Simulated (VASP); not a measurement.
# LaIr2 (Fd-3m) in VASP: further runs

LaIr2 is run at these levels: r2SCAN; tasks: single point.

Everything below comes from runs of VASP 6.6.1. Logs are shortened: lines on timing, memory, paths and dates and some standing lists are left out, and cuts for length are marked.

## Step 1: The cell of the first run

The structure is cubic, space group Fd-3m (No. 227). Conventional cell: a = 7.755 Å, b = 7.755 Å, c = 7.755 Å, α = 90.00°, β = 90.00°, γ = 90.00°. La (site symmetry -43m) has 12 Ir at 3.21 Å and 4 La at 3.36 Å within 4.2 Å. Within 3.6 Å of Ir (site symmetry -3m) lie 6 Ir at 2.74 Å and 6 La at 3.21 Å.

## Step 2: Single point, r2SCAN

Contents of POSCAR:

```
LaIr2
1.0
    0.0000000000      3.8772780800      3.8772780800
    3.8772780800      0.0000000000      3.8772780800
    3.8772780800      3.8772780800      0.0000000000
La Ir
2 4
Direct
    0.0000000000      0.0000000000      0.0000000000
    0.2500000000      0.2500000000      0.2500000000
    0.6250000000      0.6250000000      0.6250000000
    0.1250000000      0.6250000000      0.6250000000
    0.6250000000      0.6250000000      0.1250000000
    0.6250000000      0.1250000000      0.6250000000
```

Contents of INCAR.step1:

```
SYSTEM = LaIr2
PREC = Accurate ; ENCUT = 520
ISMEAR = -1 ; SIGMA = 0.1
LREAL = .FALSE. ; LASPH = .TRUE.
NELM = 80 ; NBANDS = 38
GGA = PE ; ALGO = Normal
EDIFF = 1E-4 ; LWAVE = .TRUE.
LCHARG = .FALSE.
```

Contents of INCAR.step2:

```
SYSTEM = LaIr2
PREC = Accurate ; ENCUT = 520
EDIFF = 1E-7 ; ISMEAR = -1
SIGMA = 0.1 ; LREAL = .FALSE.
LASPH = .TRUE. ; NELM = 80
ALGO = Normal ; ISIF = 2
LWAVE = .FALSE. ; LCHARG = .FALSE.
METAGGA = R2SCAN ; LMIXTAU = .TRUE.
NBANDS = 38 ; ISTART = 1
```

Contents of KPOINTS:

```
Automatic mesh
0
G
  8 8 8
  0 0 0
```

Potentials or basis: VASP PAW PBE potentials, release 64 (La, Ir).

Command:

```
> cat potpaw_PBE.64/La/POTCAR potpaw_PBE.64/Ir/POTCAR > POTCAR
> cp INCAR.step1 INCAR
> mpirun -np 1 vasp_std > vasp.out
> cp INCAR.step2 INCAR
> mpirun -np 1 vasp_std > vasp.out
```

OUTCAR:

```text
SYSTEM = LaIr2
   PREC = Accurate
   ENCUT = 520
   EDIFF = 1E-7
   ISMEAR = -1
   LREAL = .FALSE.
   LASPH = .TRUE.
   NELM = 80
   ISIF = 2
   METAGGA = R2SCAN
   ISTART = 1

 ion  position               nearest neighbor table
   1  0.000  0.000  0.000-   3 3.21   5 3.21   3 3.21   5 3.21   4 3.21   6 3.21   4 3.21   6 3.21
                             6 3.21   3 3.21   5 3.21   4 3.21   2 3.36   2 3.36   2 3.36   2 3.36
   2  0.250  0.250  0.250-   4 3.21   6 3.21   4 3.21   6 3.21   3 3.21   5 3.21   3 3.21   5 3.21
                             3 3.21   5 3.21   4 3.21   6 3.21   1 3.36   1 3.36   1 3.36   1 3.36
   3  0.625  0.625  0.625-   4 2.74   5 2.74   6 2.74   5 2.74   6 2.74   4 2.74   1 3.21   2 3.21
                             1 3.21   2 3.21   1 3.21   2 3.21
   4  0.125  0.625  0.625-   3 2.74   5 2.74   6 2.74   3 2.74   5 2.74   6 2.74   2 3.21   2 3.21
                             1 3.21   1 3.21   2 3.21   1 3.21
   5  0.625  0.625  0.125-   3 2.74   3 2.74   4 2.74   6 2.74   6 2.74   4 2.74   1 3.21   2 3.21
                             1 3.21   2 3.21   1 3.21   2 3.21
   6  0.625  0.125  0.625-   3 2.74   5 2.74   3 2.74   4 2.74   5 2.74   4 2.74   2 3.21   2 3.21
                             1 3.21   1 3.21   1 3.21   2 3.21

  LATTYP: Found a face centered cubic cell.
 ALAT       =     7.7545561600

  Lattice vectors:

 A1 = (   0.0000000000,   3.8772780800,   3.8772780800)
 A2 = (   3.8772780800,   0.0000000000,   3.8772780800)
 A3 = (   3.8772780800,   3.8772780800,   0.0000000000)

Analysis of symmetry for initial positions (statically):
=====================================================================
 Subroutine PRICEL returns:
 Original cell was already a primitive cell.

 Routine SETGRP: Setting up the symmetry group for a
 face centered cubic supercell.

 Subroutine GETGRP returns: Found 48 space group operations
 (whereof 24 operations were pure point group operations)
 out of a pool of 48 trial point group operations.

The static configuration has the point symmetry T_d .
 The point group associated with its full space group is O_h .

Analysis of symmetry for dynamics (positions and initial velocities):
=====================================================================
 Subroutine PRICEL returns:
 Original cell was already a primitive cell.

 Routine SETGRP: Setting up the symmetry group for a
 face centered cubic supercell.

 Subroutine GETGRP returns: Found 48 space group operations
 (whereof 24 operations were pure point group operations)
 out of a pool of 48 trial point group operations.

The dynamic configuration has the point symmetry T_d .
 The point group associated with its full space group is O_h .

 Subroutine INISYM returns: Found 48 space group operations
 (whereof 24 operations are pure point group operations),
 and found     1 'primitive' translations

----------------------------------------------------------------------------------------

                                     Primitive cell

  volume of cell :     116.5765

  direct lattice vectors                    reciprocal lattice vectors
     0.000000000  3.877278080  3.877278080    -0.128956446  0.128956446  0.128956446
     3.877278080  0.000000000  3.877278080     0.128956446 -0.128956446  0.128956446
     3.877278080  3.877278080  0.000000000     0.128956446  0.128956446 -0.128956446

  length of vectors
     5.483299246  5.483299246  5.483299246     0.223359116  0.223359116  0.223359116

  position of ions in fractional coordinates (direct lattice)
     0.000000000  0.000000000  0.000000000
     0.250000000  0.250000000  0.250000000
     0.625000000  0.625000000  0.625000000
     0.125000000  0.625000000  0.625000000
     0.625000000  0.625000000  0.125000000
     0.625000000  0.125000000  0.625000000

  ion indices of the primitive-cell ions
   primitive index   ion index
                 1           1
                 2           2
                 3           3
                 4           4
                 5           5
                 6           6

----------------------------------------------------------------------------------------

 KPOINTS: Automatic mesh

Automatic generation of k-mesh.
 Grid dimensions read from file:
 generate k-points for:    8    8    8

 Generating k-lattice:

  Cartesian coordinates                     Fractional coordinates (reciprocal lattice)
    -0.016119556  0.016119556  0.016119556     0.125000000  0.000000000  0.000000000
     0.016119556 -0.016119556  0.016119556     0.000000000  0.125000000  0.000000000
     0.016119556  0.016119556 -0.016119556     0.000000000  0.000000000  0.125000000

  Length of vectors
     0.027919889  0.027919889  0.027919889

  Shift w.r.t. Gamma in fractional coordinates (k-lattice)
     0.000000000  0.000000000  0.000000000

 Subroutine IBZKPT returns following result:
 ===========================================

 Found     29 irreducible k-points:

 Following reciprocal coordinates:
            Coordinates               Weight
  0.000000  0.000000  0.000000      1.000000
  0.125000  0.000000  0.000000      8.000000
  0.250000  0.000000  0.000000      8.000000
  0.375000  0.000000  0.000000      8.000000
  0.500000  0.000000  0.000000      4.000000
  0.125000  0.125000  0.000000      6.000000
[... 16 lines left out ...]
  0.500000  0.250000  0.125000     48.000000
 -0.375000  0.250000  0.125000     24.000000
 [... further k-points ...]
   k-points           NKPTS =     29   k-points in BZ     NKDIM =     29   number of bands    NBANDS=     38
   number of dos      NEDOS =    301   number of ions     NIONS =      6
   total plane-waves  NPLWV =  74088
   dimension x,y,z NGX =    42 NGY =   42 NGZ =   42
   dimension x,y,z NGXF=    84 NGYF=   84 NGZF=   84
   ions per type =               2   4
   NGX,Y,Z   is equivalent  to a cutoff of  12.73, 12.73, 12.73 a.u.
   NGXF,Y,Z  is equivalent  to a cutoff of  25.47, 25.47, 25.47 a.u.
 SYSTEM =  LaIr2
   PREC   = accura    normal or accurate (medium, high low for compatibility)
   ISTART =      1    job   : 0-new  1-cont  2-samecut
   ICHARG =      0    charge: 1-file 2-atom 10-const
   ISPIN  =      1    spin polarized calculation?
   LNONCOLLINEAR =      F non collinear calculations
   LSORBIT =      F    spin-orbit coupling
   LASPH  =      T    aspherical Exc in radial PAW
   ENCUT  =  520.0 eV  38.22 Ry    6.18 a.u.  10.20 10.20 10.20*2*pi/ulx,y,z
   NELM   =     80;   NELMIN=  2; NELMDL=  0     # of ELM steps
   EDIFF  = 0.1E-06   stopping-criterion for ELM
   LREAL  =      F    real-space projection
   EDIFFG = 0.1E-05   stopping-criterion for IOM
   NSW    =      0    number of steps for IOM
   IBRION =     -1    ionic relax: 0-MD 1-quasi-New 2-CG
   NFREE  =      0    steps in history (QN), initial steepest desc. (CG)
   ISIF   =      2    stress and relaxation
   ISYM   =      2    0-nonsym 1-usesym 2-fastsym
   POTIM  = 0.5000    time-step for ionic-motion
   TEBEG  =    0.0;   TEEND  =   0.0 temperature during run
   PSTRESS=    0.0 pullay stress
   NELECT =      58.0000    total number of electrons
   NUPDOWN=      -1.0000    fix difference up-down
   EMIN   =  10.00;   EMAX   =-10.00  energy-range for DOS
   EFERMI =   0.00;   METHOD = LEGACY
   ISMEAR =    -1;   SIGMA  =   0.10  broadening in eV -4-tet -1-fermi 0-gaus
   EFERMI_NEDOS =   21; number of points for ismear=-14 and -15
   IALGO  =     38    algorithm
   IMIX   =      4    mixing-type and parameters
     AMIX     =   0.40;   BMIX     =  1.00
     AMIX_MAG =   1.60;   BMIX_MAG =  1.00
  volume/ion in A,a.u.               =      19.43       131.12
  Fermi-wavevector in a.u.,A,eV,Ry     =   1.297221  2.451392 22.895634  1.682782
  Thomas-Fermi vector in A             =   2.428627
   LORBIT       =      0    0 simple, 1 ext, 2 COOP (PROOUT), +10 PAW based schemes
   METAGGA = R2SCAN    functional components
   LHFCALC =     F    Hartree Fock is set to
   AEXX    =    0.0000 exact exchange contribution
   IVDW    =     0    specifies the selected vdW correction
   LEPSILON=     F    determine dielectric tensor
   LRPA    =     F    only Hartree local field effects (RPA)
 non-spin polarized calculation
  energy-cutoff  :      520.00
  volume of cell :      116.58
 maximum number of plane-waves:      3156
 NGX is ok and might be reduce to    42
   NGX = 21   NGY = 21   NGZ = 21

 number of electron      58.0000000 magnetization

 Free energy of the ion-electron system (eV)
  ---------------------------------------------------
  ext. energy  EPLUGINS =         0.00000000
  ---------------------------------------------------
  free energy    TOTEN  =      -273.84697020 eV

  energy without entropy =     -273.73584374  energy(sigma->0) =     -273.79140697

 E-fermi :   9.5857     XC(G=0): -13.1825

 val. band max:        9.5651926838   @ k =   0.2500   0.2500   0.0000
 cond. band min:       9.6414501886   @ k =   0.2500   0.1250   0.0000
 fundamental gap:      0.0762575048
 Fermi energy:         9.5856822504

 k-point     1 :       0.0000    0.0000    0.0000
  band No.  band energies     occupation
      1     -23.9270      2.00000
      2     -23.4695      2.00000
      3      -7.6762      2.00000
      4      -7.6762      2.00000
      5      -7.6762      2.00000
      6      -6.7511      2.00000
[... 30 lines left out ...]
     37      12.2873      0.00000
     38      12.2998      0.00000

 k-point     2 :       0.1250    0.0000    0.0000
  band No.  band energies     occupation
      1     -23.9137      2.00000
      2     -23.4831      2.00000
      3      -7.6868      2.00000
      4      -7.6868      2.00000
      5      -7.6668      2.00000
      6      -6.7767      2.00000
[... 30 lines left out ...]
     37      12.1505      0.00000
     38      12.3122      0.00000
[... 859 lines left out ...]
     37      12.3618      0.00000
     38      12.4699      0.00000

 k-point    24 :      -0.3750    0.2500    0.1250
  band No.  band energies     occupation
      1     -23.7777      2.00000
      2     -23.6210      2.00000
      3      -7.9290      2.00000
      4      -7.7941      2.00000
      5      -7.4779      2.00000
      6      -6.9466      2.00000
[... 30 lines left out ...]
     37      12.4121      0.00000
     38      12.5317      0.00000

 [... further k-points ...]

------------------------ aborting loop because EDIFF is reached ----------------------------------------

  FORCE on cell =-STRESS in cart. coord.  units (eV):
  Direction    XX          YY          ZZ          XY          YZ          ZX
  --------------------------------------------------------------------------------------
  -------------------------------------------------------------------------------------
  Total       -2.2927241     -2.2927241     -2.2927241      0.0000000      0.0000000      0.0000000
  in kB      -31.5102270    -31.5102270    -31.5102270      0.0000000      0.0000000      0.0000000
  external PRESSURE =     -31.5102270 kB  Pullay stress =       0.0000000 kB

 VOLUME and BASIS-vectors are now :
 -----------------------------------------------------------------------------
  energy-cutoff  :      520.00
  volume of cell :      116.58
      direct lattice vectors                 reciprocal lattice vectors
     0.000000000  3.877278080  3.877278080    -0.128956446  0.128956446  0.128956446
     3.877278080  0.000000000  3.877278080     0.128956446 -0.128956446  0.128956446
     3.877278080  3.877278080  0.000000000     0.128956446  0.128956446 -0.128956446

 POSITION                                       TOTAL-FORCE (eV/Angst)
 -----------------------------------------------------------------------------------
      0.00000      0.00000      0.00000         0.000000      0.000000      0.000000
      1.93864      1.93864      1.93864        -0.000000     -0.000000     -0.000000
      4.84660      4.84660      4.84660         0.000000     -0.000000     -0.000000
      4.84660      2.90796      2.90796         0.000000     -0.000000     -0.000000
      2.90796      2.90796      4.84660         0.000000     -0.000000     -0.000000
      2.90796      4.84660      2.90796         0.000000     -0.000000     -0.000000
 -----------------------------------------------------------------------------------
    total drift:                                0.000000      0.000000      0.000000

  FREE ENERGIE OF THE ION-ELECTRON SYSTEM (eV)
  ---------------------------------------------------
  free  energy   TOTEN  =      -273.8469701992 eV

  energy  without entropy=     -273.7358437450  energy(sigma->0) =     -273.79140697
```

Run time: 17 min. Hardware: 1 thread of Oxide Virtual Turin-like, shared host; peak memory 0.33 GiB.

Results:

| Item | Value |
| --- | --- |
| Free energy | -273.8470 eV |
| Pressure | -3.2 GPa |
| Band gap on the k mesh | zero (bands 29 and 30 overlap by 1.19 eV) |

Caveat: the cell stands under tension; the PAW data sets were made with another functional, which shifts forces and pressure a little; spin-orbit coupling is left out, which moves the levels of the heavy elements.

## Step 3: Single point, r2SCAN

This run uses another cell than the first one, of 19.81 Å³/atom.

POSCAR: that of step 2 with these lines changed.

```diff
@@ -2,5 +2,5 @@
 1.0
-    0.0000000000      3.8772780800      3.8772780800
-    3.8772780800      0.0000000000      3.8772780800
-    3.8772780800      3.8772780800      0.0000000000
+    0.0000000000      3.9024559200      3.9024559200
+    3.9024559200      0.0000000000      3.9024559200
+    3.9024559200      3.9024559200      0.0000000000
 La Ir
```

Contents of INCAR.step1:

```
  ALGO = Normal
  EDIFF = 1E-4
  ENCUT = 520
  GGA = PE
  ISMEAR = -1
  LASPH = True
  LCHARG = False
  LREAL = False
  LWAVE = True
  NBANDS = 38
  NELM = 100
  PREC = Accurate
  SIGMA = 0.1
```

Contents of INCAR.step2:

```
  ALGO = Normal
  EDIFF = 1E-6
  ENCUT = 520
  ISIF = 2
  ISMEAR = -1
  ISTART = 1
  LASPH = True
  LCHARG = False
  LMIXTAU = True
  LREAL = False
  LWAVE = False
  METAGGA = R2SCAN
  NBANDS = 38
  NELM = 100
  PREC = Accurate
  SIGMA = 0.1
```

Contents of KPOINTS:

```
k-points
0
Gamma
  8 8 8
```

Potentials or basis: VASP PAW PBE potentials, release 64 (La, Ir).

Command:

```
> cat potpaw_PBE.64/La/POTCAR potpaw_PBE.64/Ir/POTCAR > POTCAR
> cp INCAR.step1 INCAR
> mpirun -np 1 vasp_std > vasp.out
> cp INCAR.step2 INCAR
> mpirun -np 1 vasp_std > vasp.out
```

It took 14 min on 1 thread of Oxide Virtual Turin-like, shared host; peak memory 0.34 GiB.

The run converged. Its results:

```yaml
Free_energy: -273.7794 eV
Pressure: -6.3 GPa
Band_gap_on_the_k_mesh: zero (bands 29 and 30 overlap by 1.16 eV)
```

Levels at points of the mesh, in eV from the Fermi level:
| k point | band 26 | band 27 | band 28 | band 29 | band 30 | band 31 | band 32 | band 33 |
| --- | --- | --- | --- | --- | --- | --- | --- | --- |
| (0.00, 0.00, 0.00) | -0.74 | -0.66 | -0.66 | 0.64 | 0.64 | 0.64 | 0.86 | 2.04 |
| (0.50, 0.00, 0.00) | -0.85 | -0.85 | -0.28 | -0.28 | 0.83 | 0.83 | 1.08 | 2.03 |
| (0.50, 0.50, 0.00) | -1.99 | -0.61 | -0.61 | -0.51 | -0.51 | 1.08 | 1.08 | 2.19 |

Caveat: the cell stands under tension; the PAW data sets were made with another functional, which shifts forces and pressure a little; spin-orbit coupling is left out, which moves the levels of the heavy elements.

[end of part 1 of 2]

The gap in the log of VASP goes by the Fermi energy; the results here count the filled bands.